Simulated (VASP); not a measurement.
Sr3Mg, 4 atoms in the cell. It takes space group Pm-3m (No. 221, cubic). Conventional cell: a = 5.575 Å, b = 5.575 Å, c = 5.575 Å, α = 90.00°, β = 90.00°, γ = 90.00°. Sr (site symmetry 4/mmm) is surrounded by 8 Sr at 3.94 Å and 4 Mg at 3.94 Å. Mg (site symmetry m-3m) has 12 Sr at 3.94 Å as nearest neighbours. The cell comes from a database or a generator and needn't be the stable form of this composition. The cell isn't the ideal one: strained and moved within the space group.

```yaml
Program: VASP 6.6.1
Task: single point
Functional: PBE
Potentials_or_basis: VASP PAW PBE potentials, release 64 (Sr_sv, Mg)
Cutoff: 520 eV
k_mesh: 8 × 8 × 8
Occupations: gaussian, width 0.1 eV
Spin: no spin polarisation
Dipole_correction: no
Further_INCAR_settings: ALGO = Fast; EDIFF = 1e-07; NBANDS = 24
```

Potentials or basis: VASP PAW PBE potentials, release 64 (Sr_sv, Mg).

Run with:

```bash
$ cat potpaw_PBE.64/Sr_sv/POTCAR potpaw_PBE.64/Mg/POTCAR > POTCAR
$ mpirun -np 1 vasp_std > vasp.out
```

Hardware: 1 thread of Intel(R) Xeon(R) Platinum 8259CL CPU @ 2.50GHz (Skylake/Cascade Lake), on a shared host.

Question: How long does it take, and how much memory?

Answer: Run time: 3.9 min on 1 thread of Intel(R) Xeon(R) Platinum 8259CL CPU @ 2.50GHz (Skylake/Cascade Lake), on a shared host, peak memory 0.34 GiB. Counts: scf iterations 27, k points 35.
